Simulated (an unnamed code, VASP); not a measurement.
# Bi2Te2PbS2: VASP beside the unnamed code, part 2 of 3

Wanted: the spread between two codes on one cell, functional and k mesh.

VASP 6.6.1 and the unnamed code.

So far: The structure; VASP: single point, PBEsol.

### Step 3. The unnamed code: single point, PBEsol

Level of this step: the unnamed code beside VASP: Kohn-Sham DFT, plane waves, PBEsol (unnamed code).

The unnamed code runs on its default PAW (the set named soft_2) files.

The same cell, functional, mesh and smearing now go to the unnamed code, which takes its cutoff from its data sets.

Contents of input.yaml:

```yaml
crystal:
  lattice:
    - [4.2701, 0.0, 0.0]
    - [-2.13505, 3.698015077, 0.0]
    - [0.0, 0.0, 18.4540012131]
  atoms:
    - { symbol: Te, position: [0.666666667, 0.333333333, 0.7832448392] }
    - { symbol: Te, position: [0.666666667, 0.333333333, 0.2167551608] }
    - { symbol: Bi, position: [0.0, 0.0, 0.6867494649] }
    - { symbol: Bi, position: [0.333333333, 0.666666667, 0.3132505351] }
    - { symbol: S, position: [0.333333333, 0.666666667, 0.5919622313] }
    - { symbol: S, position: [0.0, 0.0, 0.4080377687] }
    - { symbol: Pb, position: [0.666666667, 0.333333333, 0.5] }
hamiltonian:
  xc: pbesol
  pseudopotentials: { kind: paw }
kpoints:
  mp_grid: { grid: [9, 9, 1] }
scf:
  occupations: { method: gaussian, width: 0.05 }
  n_extra_bands: 5
efield:
  axis: 3
  dipole_correction: true
  ramp_width: 0.04
output:
  forces: true
  eigenvalues: true
```

Started as:

```bash
dft run input.yaml --threads 4 --pin off --max-ram 9216MiB --backend cpu --events-out ev --progress --plain --runs-dir out
```

Numbers of over 12 decimals in the logs are rounded to 6 here.

The program printed:

```text
scf.n_extra_bands = 5 over 44 filled bands (N_el = 88.0): the run solves 49 bands
Engine: dft, x86_64-unknown-linux-gnu
Pseudopotentials: kind: paw
Pseudopotential: Te, paw, valence charge 16, recommended cutoff 420 eV (normal), Te.paw
Pseudopotential: Bi, paw, valence charge 15, recommended cutoff 420 eV (normal), Bi.paw
Pseudopotential: S, paw, valence charge 6, recommended cutoff 420 eV (normal), S.paw
Pseudopotential: Pb, paw, valence charge 14, recommended cutoff 420 eV (normal), Pb.paw
Functional definition: PBEsol
  exchange = pbesol_x
  correlation = pbesol_c
Crystal: 7 atoms, lattice volume = 291.405 Å³
Basis set: ecut = 420 eV, 5659 PW (Γ), exchange–correlation on 60×60×250 points (8 copies of the dense FFT grid, shifted against one another)
Bands: 49, of which v1, the nominal top of the filled ones, is band 44 counted from 1 (43 counted from 0)
Symmetry: 6 space group operations
k-points: 12 of 81 (time reversal used)
Non-local potential: Te, projectors of the file, l = 0: 2, l = 1: 2, l = 2: 2, l = 3: 2
Non-local potential: Bi, projectors of the file, l = 0: 2, l = 1: 2, l = 2: 2, l = 3: 2
Non-local potential: S, projectors of the file, l = 0: 2, l = 1: 2, l = 2: 2
Non-local potential: Pb, projectors of the file, l = 0: 2, l = 1: 2, l = 2: 2, l = 3: 2
PAW form: soft (Blöchl's): semilocal exchange-correlation on the pseudo side does not see the compensation charge
PAW frozen core: Te, regenerated for the run's functional, and the local potential with it (the file was generated under x = pbe(κ = 0.804, μ = 0.219515), c = pbe(β = 0.066725))
PAW frozen core: Bi, regenerated for the run's functional, and the local potential with it (the file was generated under x = pbe(κ = 0.804, μ = 0.219515), c = pbe(β = 0.066725))
PAW frozen core: S, regenerated for the run's functional, and the local potential with it (the file was generated under x = pbe(κ = 0.804, μ = 0.219515), c = pbe(β = 0.066725))
PAW frozen core: Pb, regenerated for the run's functional, and the local potential with it (the file was generated under x = pbe(κ = 0.804, μ = 0.219515), c = pbe(β = 0.066725))
PAW one-centre angular grid: Te, 590 points (default); XC on 64 Gauss nodes
PAW one-centre angular grid: Bi, 590 points (default); XC on 64 Gauss nodes
PAW one-centre angular grid: S, 110 points (default); XC on 64 Gauss nodes
PAW one-centre angular grid: Pb, 590 points (default); XC on 64 Gauss nodes
Initial density: superposition of atomic densities (neutral atoms: chi_scale 0, normalization atom), corrected by the library's trained network
Initial wavefunctions: pseudopotential atomic-orbital guess
Functional: x = pbesol(κ = 0.804, μ = 0.123457), c = pbesol(β = 0.046)
SCF iter   1: F=—  HF=-51814.145313 eV  |F-HF|=—  |Δ(HF+E_count)|=         —  Δρ=3.17e-3  dr2=9.90e-2  ethr=1.77e-3  p=0.000 e·Å  D=7.50e-14 V/Å  ΔV_dip=-0.00 eV  dr2_dipole=1.04e-8  V_vac-E_F(+/−)=5.01/5.01 eV  ⟨swp⟩=7.3  Hψ=2544  notcnv=0
efield: sawtooth ramp at fractional position 0.9800 (placed from the atoms, in the widest stretch of the axis that holds none; the zero of the levels goes with the place), width 0.0400; the density the first Hamiltonian is built on has a dipole p = 0.000 e·Å; the dipole correction subtracts the counter field D = 7.50e-14 V/Å, which shifts the + side's vacuum level by -0.00 eV against the − side's; the planar-averaged density in the ramp window peaks in size at 1.2e-3 e/Å³
preconditioner: auto → Resta (q_TF=auto, 2.235 Å⁻¹)  ε∞=3.4  [insulator: Δε(μ)=0.895 eV  Ē_g=9.808 eV  σ=0.050 eV  W_gap=1.00  n_scr=66 (ndim 8)  ℏωp=15.1 eV  f_vac=0.270  D(μ)=0.00/eV (n_scr^D=0)  ε∞_Penn≈3.4  vacuum switching on, ρ_ref=7.0e-3 e/Å³]
SCF iter   2: F=—  HF=-51814.135885 eV  |F-HF|=—  |Δ(HF+E_count)|=   9.43e-3  Δρ=1.60e-3  dr2=8.71e-2  ethr=1.12e-4  p=-0.000 e·Å  D=-1.92e-5 V/Å  ΔV_dip=0.00 eV  dr2_dipole=7.62e-8  V_vac-E_F(+/−)=5.19/5.20 eV  ⟨swp⟩=2.8  Hψ=889  notcnv=0  defer=12
SCF iter   3: F=—  HF=-51814.129900 eV  |F-HF|=—  |Δ(HF+E_count)|=   5.98e-3  Δρ=8.19e-4  dr2=7.04e-3  ethr=9.90e-5  p=0.000 e·Å  D=7.28e-6 V/Å  ΔV_dip=-0.00 eV  dr2_dipole=2.29e-8  V_vac-E_F(+/−)=5.08/5.09 eV  ⟨swp⟩=2.0  Hψ=702  notcnv=0  defer=12
SCF iter   4: F=—  HF=-51814.129806 eV  |F-HF|=—  |Δ(HF+E_count)|=   9.43e-5  Δρ=3.36e-4  dr2=4.90e-4  ethr=8.00e-6  p=-0.000 e·Å  D=-1.16e-5 V/Å  ΔV_dip=0.00 eV  dr2_dipole=2.95e-8  V_vac-E_F(+/−)=5.11/5.11 eV  ⟨swp⟩=2.0  Hψ=662  notcnv=0  defer=12
SCF iter   5: F=—  HF=-51814.129943 eV  |F-HF|=—  |Δ(HF+E_count)|=   1.37e-4  Δρ=8.36e-5  dr2=2.84e-5  ethr=5.57e-7  p=0.000 e·Å  D=6.45e-5 V/Å  ΔV_dip=-0.00 eV  dr2_dipole=1.13e-6  V_vac-E_F(+/−)=5.11/5.12 eV  ⟨swp⟩=2.0  Hψ=740  notcnv=0  defer=12
SCF iter   6: F=—  HF=-51814.129656 eV  |F-HF|=—  |Δ(HF+E_count)|=   2.87e-4  Δρ=2.49e-5  dr2=1.23e-5  ethr=3.23e-8  p=-0.000 e·Å  D=-2.62e-4 V/Å  ΔV_dip=0.00 eV  dr2_dipole=1.77e-5  V_vac-E_F(+/−)=5.12/5.12 eV  ⟨swp⟩=2.0  Hψ=816  notcnv=0  defer=12
SCF iter   7: F=—  HF=-51814.129657 eV  |F-HF|=—  |Δ(HF+E_count)|=   9.51e-7  Δρ=2.03e-5  dr2=1.13e-5  ethr=1.40e-8  p=0.000 e·Å  D=2.69e-4 V/Å  ΔV_dip=-0.00 eV  dr2_dipole=1.86e-5  V_vac-E_F(+/−)=5.11/5.12 eV  ⟨swp⟩=2.0  Hψ=699  notcnv=0  defer=12
SCF iter   8: F=—  HF=-51814.129656 eV  |F-HF|=—  |Δ(HF+E_count)|=   1.11e-6  Δρ=8.29e-6  dr2=1.53e-6  ethr=1.28e-8  p=0.000 e·Å  D=8.83e-5 V/Å  ΔV_dip=-0.00 eV  dr2_dipole=2.09e-6  V_vac-E_F(+/−)=5.11/5.12 eV  ⟨swp⟩=2.0  Hψ=614  notcnv=0  defer=12
SCF iter   9: F=—  HF=-51814.129656 eV  |F-HF|=—  |Δ(HF+E_count)|=  3.13e-10  Δρ=3.33e-6  dr2=1.40e-7  ethr=1.74e-9  p=0.000 e·Å  D=2.02e-5 V/Å  ΔV_dip=-0.00 eV  dr2_dipole=1.11e-7  V_vac-E_F(+/−)=5.11/5.12 eV  ⟨swp⟩=2.0  Hψ=671  notcnv=0  defer=12
SCF iter  10: F=-51814.129656 eV  HF=-51814.129656 eV  |F-HF|=3.58e-9  |Δ(HF+E_count)|=   1.52e-8  Δρ=1.30e-6  dr2=8.67e-9  ethr=1.14e-10  p=0.000 e·Å  D=1.13e-6 V/Å  ΔV_dip=-0.00 eV  dr2_dipole=2.39e-10  V_vac-E_F(+/−)=5.11/5.12 eV  ⟨swp⟩=10.5  Hψ=2623  notcnv=0
WARN: efield: at this solve's end the planar-averaged density reaches 1.05e-3 e/Å³ inside the ramp window [0.9258, 0.0742] (bound 1e-5 e/Å³); the window's nearer edge stands 2.63 Å from this solve's nearest atom along the axis. Its work functions, free energy, forces, stress, dipole, levels and responses can be off, and this figure does not tell by how much. The cell may have no vacuum along `efield.axis`. A short vacuum, a low `basis.ecutwfc` or `basis.ecutrho_ratio` and negative occupations (`scf.occupations.method`) can put density there. See the manual's quickstart, § The vacuum guard
SCF 1 converged in 10 iterations: F = -51814.129656 eV  dr2 = 8.67e-9
  greatest PAW one-centre occupation: 0.998 electrons in one spin orbital (limit 2), on the Te atom at site 0 (counted from 0), in its partial waves of l = 2
SCF converged after 10 iterations
Free energy (F): -51814.129656 eV
Harris-Foulkes:  -51814.129656 eV  (|F-HF|=3.58e-9)
Internal energy: -51814.129656 eV  (E = F + TS)
E sigma→0 (E₀):  -51814.129656 eV
Fermi energy:    4.548752 eV
Dipole field:    D = -0.000016 V/Å  (p = -0.000026 e·Å, saw-weighted, corrected)
Work function:   Φ+ = 5.1112 eV (in doubt: plateau slope 1.1e-1 eV/Å)   Φ− = 5.1159 eV (in doubt: plateau slope 7.0e-2 eV/Å)
Levels:          The Fermi level and band energies are counted from a zero that moves with the ramp; work functions are not
Vacuum region:   at the solve's end the planar-averaged density reaches 1.05e-3 e/Å³ inside the ramp window [0.9258, 0.0742] (bound 1e-5 e/Å³)
--- Per-component energies (eV) ---
  E_band       = -1147.437003
  E_kinetic    = 1460.646127
  E_local      = -18294.044193  (includes V_loc(G=0)·N_el)
  E_nonlocal   = 920.985333
  E_hartree    = 8621.748346
  E_xc         = -957.954811
  E_vxc        = -802.668816  (∫ρ·V_xc dr)
  E_paw        = -41609.195207  (= ΣΔE_a)
  E_vpaw       = -1675.845815  (= ΣTr[D̂ρ^β])
  E_aug_tail   = -0.001223  (compensation charges beyond the density's cutoff)
  E_efield     = 0.000000  (sawtooth field / dipole correction)
  E_vefield    = 0.000000  (∫n·V_field dr)
  E_ewald      = -1957.429178
  E_core_change = 1.115150  (= ΣΔE_core)
  E_smearing   = -0.000000  (= −TS)
  E_closure    = -0.000000  (closes the sum)
  Σ components = -51814.129656   (vs F -51814.129656, Δ=0.00e0)
--- Forces (eV/Å), atoms counted from 1 ---
  atom   1  Te    -0.00000000    -0.00000000    -0.20649016
  atom   2  Te     0.00000000     0.00000000     0.20648498
  atom   3  Bi    -0.00000000    -0.00000000     0.01594504
  atom   4  Bi    -0.00000000     0.00000000    -0.01594144
  atom   5  S      0.00000000    -0.00000000     0.01485564
  atom   6  S      0.00000000     0.00000000    -0.01481065
  atom   7  Pb    -0.00000000     0.00000000    -0.00003681
  max |Σ_I F_I| component: 6.59e-6 eV/Å
--- Band table (eV; the first three rows and the last of 12) ---
  k-point 0: bands = [... 40 lower, 3.7461, 3.8049, 3.8049, 3.9626, 5.0122, 5.9511, 6.1308, 6.1308, ... 1 higher]
  k-point 1: bands = [... 40 lower, 3.6495, 3.7329, 3.9502, 4.0375, 5.5381, 6.1327, 6.3303, 6.3397, ... 1 higher]
  k-point 2: bands = [... 40 lower, 3.3909, 3.6032, 3.7655, 4.0028, 5.7956, 6.2567, 6.6742, 7.0827, ... 1 higher]
  k-point 11: bands = [... 40 lower, 2.7309, 3.4945, 3.4946, 3.8863, 6.4776, 6.4776, 7.2898, 7.7440, ... 1 higher]
```

Wall time 3.7 s (4 threads of Intel Xeon Platinum 8488C (Sapphire Rapids), shared host); peak memory 0.8 GiB; 14 s of CPU time.

In the SCF lines HF is the Harris–Foulkes energy and dr2 the Hartree energy of the density residual, in eV; the loop may stop once dr2 is under the threshold and the program's other checks hold. Hψ counts applications of the Hamiltonian.

### Step 4. Differences

Known differences besides the PAW data sets themselves: the data sets hold 88 valence electrons in the unnamed code (default PAW (the set named soft_2) files) and 38 in VASP; the cutoff is 420 eV in the unnamed code and 350 eV in VASP (PREC = Normal); the unnamed code makes its cores anew for this functional, VASP keeps those of its PBE data sets; VASP leaves aspherical gradient terms in its spheres out (LASPH is not set), the unnamed code keeps them. Total energies have different zeros and are not compared.

Both answers:

```tsv
quantity	unnamed code	VASP	difference
gap on the k mesh (eV)	0.932	0.918	+0.013
```

Forces (eV/Å; atoms numbered as in POSCAR):

```tsv
atom	unnamed code x, y, z	VASP x, y, z
Te1	0.000, 0.000, -0.206	0.000, 0.000, -0.168
Te2	0.000, 0.000, 0.206	0.000, 0.000, 0.168
Bi3	0.000, 0.000, 0.016	0.000, 0.000, -0.038
Bi4	0.000, 0.000, -0.016	0.000, 0.000, 0.038
S5	0.000, 0.000, 0.015	0.000, 0.000, 0.005
S6	0.000, 0.000, -0.015	0.000, 0.000, -0.005
Pb7	0.000, 0.000, 0.000	0.000, 0.000, 0.000
```

The forces differ by 21 meV/Å r.m.s., which is 38.8 % of the r.m.s. force of 0.05 eV/Å (both taken over all components).

### Step 5. Looking for the cause

The difference is large enough to ask for its cause, so further runs change the set-up of one program at a time, as the table lists.

```tsv
run	r.m.s. force difference (meV/Å)
as above	21
cores kept as stored, as VASP does, whose cores stay as stored	20
The unnamed code's larger PAW set (cutoff 700 eV)	19
norm-conserving potentials (cutoff 1120 eV)	21
```

Wall times of the further runs, in the table's order: the unnamed code 4.7 s, the unnamed code 18 s and the unnamed code 22 s, on 4 threads of Intel Xeon Platinum 8488C (Sapphire Rapids), shared host.

### Step 6. The unnamed code: single point, LDA

With cell and atoms fixed, the geometry can't cause a difference; cores, projectors, grids and the points listed under the comparison can. The cell compared in this pair holds 401.94 Å³, against 291.41 Å³ for the pair before.

input.yaml, the sections that differ from step 3:

```yaml
crystal:
  lattice:
    - [4.2701, 0.0, 0.0]
    - [-2.13505, 3.698015077, 0.0]
    - [0.0, 0.0, 25.4540012116]
  atoms:
    - { symbol: Te, position: [0.666666667, 0.333333333, 0.705350843] }
    - { symbol: Te, position: [0.666666667, 0.333333333, 0.294649157] }
    - { symbol: Bi, position: [0.0, 0.0, 0.635392264] }
    - { symbol: Bi, position: [0.333333333, 0.666666667, 0.364607736] }
    - { symbol: S, position: [0.333333333, 0.666666667, 0.566672077] }
    - { symbol: S, position: [0.0, 0.0, 0.433327923] }
    - { symbol: Pb, position: [0.666666667, 0.333333333, 0.5] }
hamiltonian:
  xc: lda
  pseudopotentials: { kind: paw }
# kpoints, scf, efield, output: as in step 3
```

The program printed:

```text
[...]
Crystal: 7 atoms, lattice volume = 401.941 Å³
Basis set: ecut = 420 eV, 7831 PW (Γ)
Bands: 49, of which v1, the nominal top of the filled ones, is band 44 counted from 1 (43 counted from 0)
Symmetry: 6 space group operations
k-points: 12 of 81 (time reversal used)
[...]
k-point 0: bands = [... 40 lower, 0.9116, 0.9748, 0.9748, 1.1144, 2.1344, 3.0770, 3.2594, 3.2594, ... 1 higher]
  k-point 1: bands = [... 40 lower, 0.8173, 0.9067, 1.1128, 1.1958, 2.6691, 3.2578, 3.4480, 3.4565, ... 1 higher]
  k-point 2: bands = [... 40 lower, 0.5614, 0.7828, 0.9287, 1.1641, 2.9185, 3.3865, 3.7958, 4.2086, ... 1 higher]
  k-point 11: bands = [... 40 lower, -0.0939, 0.6624, 0.6624, 1.0587, 3.6022, 3.6022, 4.3931, 4.8602, ... 1 higher]
[key lines of the parts left out:]
SCF converged after 10 iterations
Free energy (F): -51169.637616 eV
Fermi energy:    1.690186 eV
Dipole field:    D = 0.000021 V/Å  (p = 0.000046 e·Å, saw-weighted, corrected)
Work function:   Φ+ = 5.3253 eV   Φ− = 5.3258 eV
```

Wall time 5 s (4 threads); peak memory 0.92 GiB; 19 s of CPU time.

### Step 7. VASP: single point, LDA

The same cell, functional (in two slightly different forms), mesh and smearing now go to VASP, with its own data sets and cutoff.

Contents of INCAR:

```
SYSTEM = Bi2Te2PbS2
PREC = Normal
ENCUT = 350
EDIFF = 1E-06
NELM = 120
ISMEAR = 0
SIGMA = 0.05
LREAL = .FALSE.
ALGO = Normal
GGA = CA
NBANDS = 26
LORBIT = 11
LWAVE = .FALSE.
LCHARG = .FALSE.
KPAR = 4
IDIPOL = 3
LDIPOL = .TRUE.
DIPOL = 0.5 0.5 0.5
LVHAR = .TRUE.
LVACPOTAV = .TRUE.
```

Contents of POSCAR:

```
Bi2Te2PbS2
1.0
    4.2701000000      0.0000000000      0.0000000000
   -2.1350500000      3.6980150770      0.0000000000
    0.0000000000      0.0000000000     25.4540012116
Te Bi S Pb
2 2 2 1
Direct
    0.6666666670      0.3333333330      0.7053508430
    0.6666666670      0.3333333330      0.2946491570
    0.0000000000      0.0000000000      0.6353922640
    0.3333333330      0.6666666670      0.3646077360
    0.3333333330      0.6666666670      0.5666720770
    0.0000000000      0.0000000000      0.4333279230
    0.6666666670      0.3333333330      0.5000000000
```

Contents of KPOINTS:

```
Automatic mesh
0
Gamma
9 9 1
0 0 0
```

PAW data sets: Te, Bi, S and Pb (PBE family, release 64).

Started as:

```bash
mpirun -np 4 vasp_std
```

The program printed:

```text
[banner, memory and clock lines left out]
running    4 mpi-ranks, on    1 nodes
[...]
[... a notice as in an earlier step ...]

 LDA part: xc-table for (Slater(with rela. corr.)+CA(PZ))
 , standard interpolation
 POSCAR, INCAR and KPOINTS ok, starting setup
[...]
entering main loop
       N       E                     dE             d eps       ncg     rms          rms(c)
DAV:   1     0.212747905247E+03    0.21275E+03   -0.10477E+04   624   0.804E+02
DAV:   2    -0.315967304021E+01   -0.21591E+03   -0.21135E+03   936   0.163E+02
DAV:   3    -0.322025772635E+02   -0.29043E+02   -0.28738E+02   752   0.654E+01
DAV:   4    -0.337003963505E+02   -0.14978E+01   -0.14933E+01   972   0.164E+01
[...]
DAV:  21    -0.325712176669E+02   -0.53902E-05   -0.14034E-07   426   0.118E-03    0.146E-03
DAV:  22    -0.325712202327E+02   -0.25658E-05   -0.60101E-08   370   0.831E-04    0.116E-03
DAV:  23    -0.325712211396E+02   -0.90688E-06   -0.38587E-08   368   0.667E-04
 [... a notice as in an earlier step ...]

   1 F= -.32571221E+02 E0= -.32571221E+02  d E =-.211155E-11
```

OUTCAR, selected parts (step 7):

```text
  Total       -4.0426741     -4.0426741     -3.1979255      0.0000000      0.0000000      0.0000000
  in kB      -16.1144887    -16.1144887    -12.7472393      0.0000000      0.0000000      0.0000000
  external PRESSURE =     -14.9920722 kB  Pullay stress =       0.0000000 kB

 POSITION                                       TOTAL-FORCE (eV/Angst)
 -----------------------------------------------------------------------------------
      2.13505      1.23267     17.95400        -0.000000      0.000000     -0.282540
      2.13505      1.23267      7.50000         0.000000      0.000000      0.282540
      0.00000      0.00000     16.17328        -0.000000      0.000000     -0.028746
     -0.00000      2.46534      9.28073         0.000000     -0.000000      0.028746
     -0.00000      2.46534     14.42407         0.000000      0.000000     -0.007773
      0.00000      0.00000     11.02993        -0.000000     -0.000000      0.007773
      2.13505      1.23267     12.72700        -0.000000      0.000000     -0.000000
 -----------------------------------------------------------------------------------
    total drift:                               -0.000002      0.000001     -0.000090

  FREE ENERGIE OF THE ION-ELECTRON SYSTEM (eV)
  ---------------------------------------------------
  free  energy   TOTEN  =       -32.5712211396 eV

  energy  without entropy=      -32.5712211396  energy(sigma->0) =      -32.57122114

[... 1 part as in an earlier step ...]

[... 2 further parts left out ...]
[key lines of the parts left out:]
E-fermi :  -0.3341
```

### Step 8. Differences

What differs besides the data sets and the points named for the pairs above, as far as they apply: the two LDA forms differ slightly. Total energies have different zeros and are not compared.

The two programs side by side:

```tsv
quantity	unnamed code	VASP	difference
gap on the k mesh (eV)	0.893	0.870	+0.023
```

Forces (eV/Å; atoms numbered as in POSCAR):

```tsv
atom	unnamed code x, y, z	VASP x, y, z
Te1	0.000, 0.000, -0.385	0.000, 0.000, -0.283
Te2	0.000, 0.000, 0.385	0.000, 0.000, 0.283
Bi3	0.000, 0.000, 0.056	0.000, 0.000, -0.029
Bi4	0.000, 0.000, -0.055	0.000, 0.000, 0.029
S5	0.000, 0.000, -0.002	0.000, 0.000, -0.008
S6	0.000, 0.000, 0.002	0.000, 0.000, 0.008
Pb7	0.000, 0.000, 0.000	0.000, 0.000, 0.000
```

The forces differ by 41 meV/Å r.m.s., which is 46.6 % of the r.m.s. force of 0.09 eV/Å (both taken over all components).

### Step 9. Looking for the cause

The difference is large enough to ask for its cause, so further runs change the set-up of one program at a time, as the table lists.

```tsv
run	r.m.s. force difference (meV/Å)
as above	41
cores kept as stored, as VASP does, whose cores stay as stored	41
The unnamed code's larger PAW set (cutoff 700 eV)	39
norm-conserving potentials (cutoff 1120 eV)	43
```

Wall times of the further runs, in the table's order: the unnamed code 4.5 s, the unnamed code 16 s and the unnamed code 23 s, on 4 threads of Intel Xeon Platinum 8488C (Sapphire Rapids), shared host.

(Part 2 of 3 ends here.)

[Lines on the potential files, build, host, timing and source positions are cut from VASP's logs without a mark.]

[Logs are printed without paths, hosts, clocks, repeated set-up lines and the standing remarks that a program may print on its own settings, such as how far it seeks lower states.]

[Hosts, paths, dates, database ids (printed as entryN), source tags and the programs' standing remarks are cut or masked in the printed files.]
